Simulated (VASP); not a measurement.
# CaP2H6O9 (P-1) in VASP: electric field gradients with LDA

Aim: the electric field gradients of CaP2H6O9 with LDA.

Everything below comes from runs of VASP 6.6.1. Logs are shortened: lines on timing, memory, paths and dates and some standing lists are left out, and cuts for length are marked.

### 1 The cell of the first run

The typed cell holds 36 atoms: a = 5.626 Å, b = 6.256 Å, c = 11.889 Å, α = 92.93°, β = 96.66°, γ = 114.23°.

### 2 Electric field gradients, LDA

The input, INCAR:

```
SYSTEM = CaP2H6O9
ALGO     = Normal         ! electronic algorithm
EDIFF    = 1E-8           ! SCF threshold, eV
ENCUT    = 520            ! plane-wave cutoff, eV
GGA      = CA             ! functional
ISIF     = 2              ! what is computed and relaxed
ISMEAR   = 0              ! smearing method
KPAR     = 4            
LASPH    = .TRUE.         ! aspherical terms in the spheres
LCHARG   = .FALSE.        ! write CHGCAR
LEFG     = .TRUE.       
LREAL    = Auto         
LWAVE    = .FALSE.        ! write WAVECAR
NBANDS   = 104            ! bands
NELM     = 60             ! most SCF steps
PREC     = Accurate       ! precision mode
SIGMA    = 0.01           ! smearing width, eV
```

The input, KPOINTS:

```
k-points
0
G
  4 4 2
  0 0 0
```

The input, POSCAR:

```
CaP2H6O9
1.0
    5.6261000000      0.0000000000      0.0000000000
   -2.5672788990      5.7046772452      0.0000000000
   -1.3780302413     -1.2860573015     11.7386289775
Ca P O H
2 4 18 12
Direct
    0.9615413223      0.2269752472      0.8971443606
    0.0384586777      0.7730247528      0.1028556394
    0.7281080853      0.3940130131      0.6259497618
    0.2718919147      0.6059869869      0.3740502382
    0.4702555616      0.7261651224      0.9041168968
    0.5297444384      0.2738348776      0.0958831032
    0.7806276535      0.4042485204      0.7545069474
    0.2193723465      0.5957514796      0.2454930526
    0.4175727632      0.2687952982      0.5923956361
    0.5824272368      0.7312047018      0.4076043639
    0.7480168851      0.8323100535      0.9687538471
    0.2519831149      0.1676899465      0.0312461529
    0.8459312887      0.2344558076      0.5698739279
    0.1540687113      0.7655441924      0.4301260721
    0.0878886360      0.0087733578      0.7438430310
    0.9121113640      0.9912266422      0.2561569690
    0.4812075026      0.9198685339      0.8210138397
    0.5187924974      0.0801314661      0.1789861603
    0.4104146623      0.4870644435      0.8290905721
    0.5895853377      0.5129355565      0.1709094279
    0.8329920654      0.6369008979      0.5796698397
    0.1670079346      0.3630991021      0.4203301603
    0.2367846796      0.6570443570      0.9680274404
    0.7632153204      0.3429556430      0.0319725596
    0.3121506777      0.9410194197      0.7943462184
    0.6878493223      0.0589805803      0.2056537816
    0.9682212871      0.8685493812      0.6890671579
    0.0317787129      0.1314506188      0.3109328421
    0.9551050520      0.2950168902      0.5064945937
    0.0448949480      0.7049831098      0.4935054063
    0.3366345173      0.3048143956      0.5182800037
    0.6633654827      0.6951856044      0.4817199963
    0.5692952101      0.4643816141      0.8048779510
    0.4307047899      0.5356183859      0.1951220490
    0.1842588031      0.1248688161      0.6928731851
    0.8157411969      0.8751311839      0.3071268149
```

Potentials or basis: VASP PAW LDA potentials, release 64 (Ca_sv, P, O, H).

Run with:

```
cat potpaw_LDA.64/Ca_sv/POTCAR potpaw_LDA.64/P/POTCAR potpaw_LDA.64/O/POTCAR potpaw_LDA.64/H/POTCAR > POTCAR
mpirun -np 4 vasp_std > vasp.out
```

OUTCAR:

```text
SYSTEM = CaP2H6O9
   EDIFF = 1E-8
   ENCUT = 520
   GGA = CA
   ISIF = 2
   ISMEAR = 0
   LASPH = .TRUE.
   LREAL = Auto
   NELM = 60
   PREC = Accurate

 ion  position               nearest neighbor table
   1  0.962  0.227  0.897-  24 2.30  12 2.30   7 2.42  11 2.51  23 2.53  15 2.56
   2  0.038  0.773  0.103-  23 2.30  11 2.30   8 2.42  12 2.51  24 2.53  16 2.56
   3  0.728  0.394  0.626-   7 1.52  21 1.54  13 1.57   9 1.58
   4  0.272  0.606  0.374-   8 1.52  22 1.54  14 1.57  10 1.58
   5  0.470  0.726  0.904-  23 1.51  11 1.51  17 1.59  19 1.59
   6  0.530  0.274  0.096-  24 1.51  12 1.51  18 1.59  20 1.59
   7  0.781  0.404  0.755-   3 1.52   1 2.42
   8  0.219  0.596  0.245-   4 1.52   2 2.42
   9  0.418  0.269  0.592-  31 1.02   3 1.58
  10  0.582  0.731  0.408-  32 1.02   4 1.58
  11  0.748  0.832  0.969-   5 1.51   2 2.30   1 2.51
  12  0.252  0.168  0.031-   6 1.51   1 2.30   2 2.51
  13  0.846  0.234  0.570-  29 1.02   3 1.57
  14  0.154  0.766  0.430-  30 1.02   4 1.57
  15  0.088  0.009  0.744-  35 0.99  27 1.00   1 2.56
  16  0.912  0.991  0.256-  36 0.99  28 1.00   2 2.56
  17  0.481  0.920  0.821-  25 1.03   5 1.59
  18  0.519  0.080  0.179-  26 1.03   6 1.59
  19  0.410  0.487  0.829-  33 1.03   5 1.59
  20  0.590  0.513  0.171-  34 1.03   6 1.59
  21  0.833  0.637  0.580-   3 1.54
  22  0.167  0.363  0.420-   4 1.54
  23  0.237  0.657  0.968-   5 1.51   2 2.30   1 2.53
  24  0.763  0.343  0.032-   6 1.51   1 2.30   2 2.53
  25  0.312  0.941  0.794-  17 1.03
  26  0.688  0.059  0.206-  18 1.03
  27  0.968  0.869  0.689-  15 1.00
  28  0.032  0.131  0.311-  16 1.00
  29  0.955  0.295  0.506-  13 1.02
  30  0.045  0.705  0.494-  14 1.02
  31  0.337  0.305  0.518-   9 1.02
  32  0.663  0.695  0.482-  10 1.02
  33  0.569  0.464  0.805-  19 1.03
  34  0.431  0.536  0.195-  20 1.03
  35  0.184  0.125  0.693-  15 0.99
  36  0.816  0.875  0.307-  16 0.99

  LATTYP: Found a triclinic cell.
 ALAT       =    16.2092713527
 B/A-ratio  =     1.4976720159
 C/A-ratio  =     0.3993393570
 COS(alpha) =     0.0101000344
 COS(beta)  =     0.6885814774
 COS(gamma) =     0.7168304783

  Lattice vectors:

 A1 = (  -4.7396119607, -10.1232971889, -11.7386289775)
[... 2147 lines left out ...]
 [bands above 92 left out]

------------------------ aborting loop because EDIFF is reached ----------------------------------------

  FORCE on cell =-STRESS in cart. coord.  units (eV):
  Direction    XX          YY          ZZ          XY          YZ          ZX
  --------------------------------------------------------------------------------------
  -------------------------------------------------------------------------------------
  Total      -10.4899508    -10.2121135     -9.6762527     -0.7069783      0.4843431      1.1287040
  in kB      -44.6095797    -43.4280483    -41.1492461     -3.0064967      2.0597182      4.7999284
  external PRESSURE =     -43.0622914 kB  Pullay stress =       0.0000000 kB

 VOLUME and BASIS-vectors are now :
 -----------------------------------------------------------------------------
  energy-cutoff  :      520.00
  volume of cell :      376.75
      direct lattice vectors                 reciprocal lattice vectors
     5.626100000  0.000000000  0.000000000     0.177743019  0.079989784  0.029629244
    -2.567278899  5.704677245  0.000000000     0.000000000  0.175294755  0.019204892
    -1.378030241 -1.286057302 11.738628977     0.000000000  0.000000000  0.085188824

 POSITION                                       TOTAL-FORCE (eV/Angst)
 -----------------------------------------------------------------------------------
      3.59073      0.14104     10.53124         0.006483      0.000449      0.039353
     -1.90994      4.27758      1.20738        -0.006483     -0.000449     -0.039353
      2.22229      1.44271      7.34779         0.012558     -0.194961      0.207092
     -0.54150      2.97591      4.39084        -0.012558      0.194961     -0.207092
     -0.46446      2.97979     10.61309         0.003321      0.012259      0.030090
      2.14525      1.43883      1.12554        -0.003321     -0.012259     -0.030090
[... 28 lines left out ...]
     -0.23871     -0.17874      8.13338         0.107677      0.275218     -0.134117
      1.91951      4.59736      3.60525        -0.107677     -0.275218      0.134117
 -----------------------------------------------------------------------------------
    total drift:                               -0.000000     -0.000000      0.000000

  FREE ENERGIE OF THE ION-ELECTRON SYSTEM (eV)
  ---------------------------------------------------
  free  energy   TOTEN  =      -240.4085466810 eV

  energy  without entropy=     -240.4085466810  energy(sigma->0) =     -240.40854668

 Electric field gradients (V/A^2)
---------------------------------------------------------------------
 ion       V_xx      V_yy      V_zz      V_xy      V_xz      V_yz
---------------------------------------------------------------------
   1      -4.450    12.317    -7.867    11.953    -5.706     5.971
   2      -4.450    12.317    -7.867    11.953    -5.706     5.971
   3      22.870     9.295   -32.164     2.977     2.038    13.259
   4      22.870     9.295   -32.164     2.977     2.038    13.259
   5     -38.972    24.933    14.040   -25.976     0.082    -0.145
   6     -38.972    24.933    14.040   -25.976     0.082    -0.145
[... 28 lines left out ...]
  35     -13.320    11.996     1.324    12.392    -8.477   -21.146
  36     -13.320    11.996     1.324    12.392    -8.477   -21.146
---------------------------------------------------------------------

 Electric field gradients after diagonalization (V/A^2)
 (convention: |V_zz| > |V_xx| > |V_yy|)
----------------------------------------------------------------------
 ion       V_xx      V_yy      V_zz     asymmetry (V_yy - V_xx)/ V_zz
----------------------------------------------------------------------
   1     -17.290    -1.531    18.822       0.837
   2     -17.290    -1.531    18.822       0.837
   3      23.979    12.084   -36.063       0.330
   4      23.979    12.084   -36.063       0.330
   5      34.160    14.038   -48.199       0.417
   6      34.160    14.038   -48.199       0.417
[... 28 lines left out ...]
  35     -18.380   -14.909    33.289       0.104
  36     -18.380   -14.909    33.289       0.104
----------------------------------------------------------------------

           NMR quadrupolar parameters

 Cq : quadrupolar parameter    Cq=e*Q*V_zz/h
 eta: asymmetry parameters     (V_yy - V_xx)/ V_zz
 Q  : nuclear electric quadrupole moment in mb (millibarn)
----------------------------------------------------------------------
 ion       Cq(MHz)       eta       Q (mb)
----------------------------------------------------------------------
   1       0.046       0.837       1.000
   2       0.046       0.837       1.000
   3      -0.087       0.330       1.000
   4      -0.087       0.330       1.000
   5      -0.117       0.417       1.000
   6      -0.117       0.417       1.000
[... 28 lines left out ...]
  35       0.080       0.104       1.000
  36       0.080       0.104       1.000
----------------------------------------------------------------------
```

Wall time 8.4 min (4 MPI ranks of Intel Xeon Platinum 8259CL at 2.50GHz (Skylake/Cascade Lake), shared host); peak memory 0.68 GiB.

What came out:

* Free energy: -240.4085 eV
* Pressure: -4.3 GPa
* Largest force: 0.593 eV/Å
* Band gap on the k mesh: 5.22 eV (least direct gap 5.23 eV)
* Largest electric field gradient by atom: Ca +18.8; P -36.1, -48.2 (each value once); O +80.2, +108.5, +75.5, +115.1, -105.9, +103.5, +79.3, +77.1 (each value once); H +21.9, +30.4, +25.4, +23.8, +33.3 (each value once) V/Å²

Forces on the atoms (eV/Å):
```
Ca   0.006  0.000  0.039
Ca  -0.006  0.000 -0.039
P    0.013 -0.195  0.207
P   -0.013  0.195 -0.207
P    0.003  0.012  0.030
P   -0.003 -0.012 -0.030
O   -0.083  0.026 -0.455
O    0.083 -0.026  0.455
O    0.436  0.197  0.234
O   -0.436 -0.197 -0.234
O   -0.328 -0.144 -0.199
O    0.328  0.144  0.199
O   -0.423  0.298  0.289
O    0.423 -0.298 -0.289
O    0.037 -0.002  0.238
O   -0.037  0.002 -0.238
O    0.220 -0.345  0.378
O   -0.220  0.345 -0.378
O   -0.231  0.338  0.296
O    0.231 -0.338 -0.296
O    0.001 -0.341  0.039
O   -0.001  0.341 -0.039
O    0.335  0.121 -0.197
O   -0.335 -0.121  0.197
H   -0.222  0.101 -0.091
H    0.222 -0.101  0.091
H   -0.086 -0.225 -0.133
H    0.086  0.225  0.133
H    0.195  0.022 -0.190
H   -0.195 -0.022  0.190
H   -0.177  0.012 -0.199
H    0.177 -0.012  0.199
H    0.216 -0.084 -0.075
H   -0.216  0.084  0.075
H    0.108  0.275 -0.134
H   -0.108 -0.275  0.134
```

Electric field gradients, principal values (V/Å²):
| atom | least | middle | greatest (by size) |
| --- | --- | --- | --- |
| 1 Ca | -1.531 | -17.290 | 18.822 |
| 2 Ca | -1.531 | -17.290 | 18.822 |
| 3 P | 12.084 | 23.979 | -36.063 |
| 4 P | 12.084 | 23.979 | -36.063 |
| 5 P | 14.038 | 34.160 | -48.199 |
| 6 P | 14.038 | 34.160 | -48.199 |
| 7 O | -27.917 | -52.279 | 80.196 |
| 8 O | -27.917 | -52.279 | 80.196 |
| 9 O | -4.665 | -103.853 | 108.517 |
| 10 O | -4.665 | -103.853 | 108.517 |
| 11 O | -34.434 | -41.109 | 75.543 |
| 12 O | -34.434 | -41.109 | 75.543 |
| 13 O | -19.193 | -95.933 | 115.126 |
| 14 O | -19.193 | -95.933 | 115.126 |
| 15 O | 7.837 | 98.082 | -105.919 |
| 16 O | 7.837 | 98.082 | -105.919 |
| 17 O | -11.001 | -92.475 | 103.476 |
| 18 O | -11.001 | -92.475 | 103.476 |
| 19 O | -7.777 | -95.701 | 103.479 |
| 20 O | -7.777 | -95.701 | 103.479 |
| 21 O | -37.817 | -41.457 | 79.274 |
| 22 O | -37.817 | -41.457 | 79.274 |
| 23 O | -34.493 | -42.608 | 77.101 |
| 24 O | -34.493 | -42.608 | 77.101 |
| 25 H | -9.622 | -12.285 | 21.907 |
| 26 H | -9.622 | -12.285 | 21.907 |
| 27 H | -13.523 | -16.831 | 30.354 |
| 28 H | -13.523 | -16.831 | 30.354 |
| 29 H | -11.180 | -14.241 | 25.420 |
| 30 H | -11.180 | -14.241 | 25.420 |
| 31 H | -10.112 | -13.688 | 23.800 |
| 32 H | -10.112 | -13.688 | 23.800 |
| 33 H | -9.837 | -12.076 | 21.913 |
| 34 H | -9.837 | -12.076 | 21.913 |
| 35 H | -14.909 | -18.380 | 33.289 |
| 36 H | -14.909 | -18.380 | 33.289 |

Caveat: the cell stands under tension; without QUAD_EFG the Cq values of the log hold for a quadrupole moment of 1 mb, not for the nuclei.
